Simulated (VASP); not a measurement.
## MgSe: X-ray absorption with a core hole

Wanted: the near-edge structure of MgSe. The cell has space group Fm-3m. The start is a cell from a database of measured crystal structures.

Method: LDA; plane waves and PAW (Mg, Se, Mg), in the first sound run; inputs show where later runs differ, in VASP 6.6.1.

This is a report of a sequence of runs, with most program output left out.

The database entry behind the starting cell differs from later determinations by our own check (0.1 to 0.3 % short, probably kX units), so it need not match the best structure at ambient conditions.

**1. The starting structure**

Symmetry: Fm-3m, No. 225, cubic system. The conventional cell has a = 5.451 Å, b = 5.451 Å, c = 5.451 Å, α = 90.00°, β = 90.00°, γ = 90.00°. Nearest to Mg lie 6 Se at 2.73 Å. Nearest to Se lie 6 Mg at 2.73 Å. Farther neighbours and most contacts between anions are not listed.

**2. Supercell without a hole**

The cell without a hole gives, with ICORELEVEL = 1, the Kohn-Sham core levels of the initial state. It is a supercell, which puts a hole 5.5 Å from its nearest image.

Contents of INCAR:

```
SYSTEM = MgSe
PREC = Accurate
ENCUT = 400
EDIFF = 1E-05
NELM = 100
ISMEAR = 0
SIGMA = 0.05
LREAL = .FALSE.
ALGO = Normal
GGA = CA
NBANDS = 24
LWAVE = .FALSE.
LCHARG = .FALSE.
KPAR = 8
ICORELEVEL = 1
```

Contents of POSCAR:

```
MgSe
1.0
    0.0000000000     -5.4510000000      0.0000000000
   -5.4510000000      0.0000000000      0.0000000000
    0.0000000000      0.0000000000     -5.4510000000
Mg Se Mg
1 4 3
Direct
    0.5000000000      0.0000000000      0.5000000000
    0.0000000000      0.5000000000      0.0000000000
    0.5000000000      0.0000000000      0.0000000000
    0.0000000000      0.0000000000      0.5000000000
    0.5000000000      0.5000000000      0.5000000000
    0.0000000000      0.5000000000      0.5000000000
    0.5000000000      0.5000000000      0.0000000000
    0.0000000000      0.0000000000      0.0000000000
```

Contents of KPOINTS:

```
Automatic mesh
0
Gamma
4 4 4
0 0 0
```

The projector-augmented-wave data sets are Mg, Se and Mg (PBE family, release 64).

Command:

```
mpirun -np 8 vasp_std
```

Wall time 6.4 s (8 MPI ranks of AMD EPYC 7R43, shared host); peak memory 1.3 GiB.

These are scalar-relativistic Kohn-Sham levels of the ground state, with no core hole, so they are not binding energies. The PAW data sets were made with PBE, though LDA sets exist; this is a small mismatch.

Numbers from this step:

```
free energy (TOTEN) : -34.18 eV
Fermi energy        : 3.242 eV
pressure            : -1.978 GPa
```

The two shallowest core shells, for the first atom of each element alone. Core levels, by row:

| atom | shell | level below the valence-band top (eV) |
| --- | --- | --- |
| Mg1 | 2s | 75.14 |
| Mg1 | 2p | 41.9 |
| Se2 | 3p | 145.6 |
| Se2 | 3d | 45.79 |

**3. K edge, Wyckoff site Mg a, full hole**

This step: supercell core-hole method, LDA, full hole; plane waves and PAW (Mg, Se, Mg) (VASP 6.6.1).

One core electron is taken from the first atom, which POSCAR lists as a species of its own, and NELECT stays that of the neutral valence shell, so the cell is charged against a background. NBANDS covers the range above the edge. The first density still holds the charge taken from the core, which is what the BRMIX lines of the log report.

Contents of INCAR:

```
SYSTEM = MgSe
PREC = Accurate
ENCUT = 400
EDIFF = 1E-06
NELM = 100
ISMEAR = 0
SIGMA = 0.05
LREAL = .FALSE.
ALGO = Normal
GGA = CA
NBANDS = 112
LWAVE = .FALSE.
LCHARG = .FALSE.
KPAR = 8
ICORELEVEL = 2
CLNT = 1
CLN = 1
CLL = 0
CLZ = 1
CH_LSPEC = .TRUE.
CH_NEDOS = 1500
CH_SIGMA = 0.5
NELECT = 32
```

POSCAR is that of step 2.

KPOINTS is that of step 2.

Command:

```
mpirun -np 8 vasp_std
```

Wall time 26 s (8 MPI ranks); peak memory 1.8 GiB.

The k-mesh is coarse for a metal.

Numbers from this step:

```yaml
free_energy_toten: 38.03 eV
energy_at_zero_smearing: 38.04 eV
fermi_energy: 2.898 eV
```

The imaginary dielectric function times 10^5, xx has structure finer than the step of the table below, so its rows give means over 2 eV, whole bins alone (the curve runs from 1259 to 1304 eV). Peaks (eV: height): 1265.2: 9.65, 1267.6: 10.4, 1270.1: 9.19, 1276.7: 3.09, 1285.2: 3.39.

Smoothed further by a Gaussian, to a width of roughly 1 to 1.2 eV in all; heights scale with one over the cell volume; the energy axis is the program's own, and the fall at its high end is where NBANDS ends. The imaginary dielectric function times 10^5, xx by photon energy; means over each step:

| photon energy (eV) | imaginary dielectric function times 10^5, xx |
| --- | --- |
| 1260 | 3.5e-4 |
| 1262 | 0.532 |
| 1264 | 3.10 |
| 1266 | 5.47 |
| 1268 | 7.58 |
| 1270 | 7.37 |
| 1272 | 2.25 |
| 1274 | 1.16 |
| 1276 | 2.00 |
| 1278 | 2.35 |
| 1280 | 2.01 |
| 1282 | 1.89 |
| 1284 | 2.61 |
| 1286 | 2.78 |
| 1288 | 1.82 |
| 1290 | 1.83 |
| 1292 | 1.48 |
| 1294 | 0.951 |
| 1296 | 0.885 |
| 1298 | 0.0674 |
| 1300 | 0 |

The smoothed xx curve reaches a tenth of its top at about 1263 eV.

**4. K edge, Wyckoff site Mg a, no hole**

This step: supercell core-hole method, LDA, no hole; plane waves and PAW (Mg, Se, Mg) (VASP 6.6.1).

With CLZ = 0 the final states feel no hole, which shows what the hole does. NBANDS covers the range above the edge.

INCAR: that of step 3 with these lines changed.

```diff
@@ -18,3 +18,3 @@
 CLL = 0
-CLZ = 1
+CLZ = 0
 CH_LSPEC = .TRUE.
@@ -22,2 +22 @@
 CH_SIGMA = 0.5
-NELECT = 32
```

POSCAR is that of step 3.

KPOINTS is that of step 3.

Command:

```
mpirun -np 8 vasp_std
```

Wall time 23 s (8 MPI ranks); peak memory 1.7 GiB.

Numbers from this step:

| Quantity | Value |
| --- | --- |
| free energy (TOTEN) | -34.18 eV |
| Fermi energy | 3.245 eV |
| pressure | -1.951 GPa |

The imaginary dielectric function times 10^5, xx has structure finer than the step of the table below, so its rows give means over 2 eV, whole bins alone (the curve runs from 1262 to 1306 eV). Peaks (eV: height): 1270.2: 3.21, 1274.2: 4.02, 1278.0: 2.31, 1282.1: 2.30, 1287.8: 2.92, 1290.6: 3.09, 1294.2: 2.38.

Smoothed further by a Gaussian, to a width of roughly 1 to 1.2 eV in all; heights scale with one over the cell volume; the energy axis is the program's own, and the fall at its high end is where NBANDS ends. Table of imaginary dielectric function times 10^5, xx by photon energy; means over each step:

| photon energy (eV) | imaginary dielectric function times 10^5, xx |
| --- | --- |
| 1264 | 0.0177 |
| 1266 | 0.564 |
| 1268 | 1.84 |
| 1270 | 2.96 |
| 1272 | 1.95 |
| 1274 | 3.21 |
| 1276 | 1.98 |
| 1278 | 1.97 |
| 1280 | 2.03 |
| 1282 | 2.04 |
| 1284 | 1.30 |
| 1286 | 1.79 |
| 1288 | 2.63 |
| 1290 | 2.75 |
| 1292 | 2.04 |
| 1294 | 2.22 |
| 1296 | 0.751 |
| 1298 | 0.110 |
| 1300 | 0.00144 |
| 1302 | 0 |

The smoothed xx curve reaches a tenth of its top at about 1266 eV.

**5. Summary**

This step: supercell core-hole method, LDA; plane waves and PAW (VASP 6.6.1).

This step runs nothing: it gathers the runs above.

Core-hole runs:

| site | hole | cost (core minutes) |
| --- | --- | --- |
| Mg a | full hole | 3.47 |
| Mg a | no hole | 3.07 |

**6. Outcome**

| Item | Value |
| --- | --- |
| K edge of Mg a, full hole | xx reaches a tenth of its top at 1262.5 eV on the program's axis; share within the next 5 eV of the next 20 eV: 32 % |
| K edge of Mg a, no hole | xx reaches a tenth of its top at 1265.7 eV on the program's axis; share within the next 5 eV of the next 20 eV: 24 % |

In words: The Mg K edge, for light polarised along x, reaches a tenth of its top at 1262.5 eV on the program's axis. That mark passes over any weaker pre-edge, and only dipole transitions enter. In the charged run (full hole) weight just under or at the onset may be a state bound to the hole or the highest filled band counted as a final state; this wasn't checked, so onset and share of that run are in doubt. With the full hole the gap of the cell closes. Share of the first 20 eV of absorption that lies within 5 eV of the onset: 24 % with no hole and 32 % with full hole. The hole draws weight to the edge. One site of the element was run (Wyckoff letter a). With 8 atoms and a 4×4×4 mesh the peak shapes still carry the imprint of the mesh, and the holes are close enough to feel one another. The fall at the high end is where NBANDS ends. The other core electrons stay frozen, so neither the program's energy axis nor the change of TOTEN is an excitation energy; spectra are aligned at the onset when set beside measurement. Not tabulated here, as repeats of values shown or as unfit to read for their mesh, reference level or band range: gaps (K edge, supercell without a hole); pressures of a box with vacuum or a charge (K edge); core levels (K edge).

[Lines on the potential files, build, host, timing and source positions are cut from VASP's logs without a mark.]

[Logs are printed without paths, hosts, clocks, repeated set-up lines and the standing remarks that a program may print on its own settings, such as how far it seeks lower states.]

[Hosts, paths, dates, database ids (printed as entryN), source tags and the programs' standing remarks are cut or masked in the printed files.]
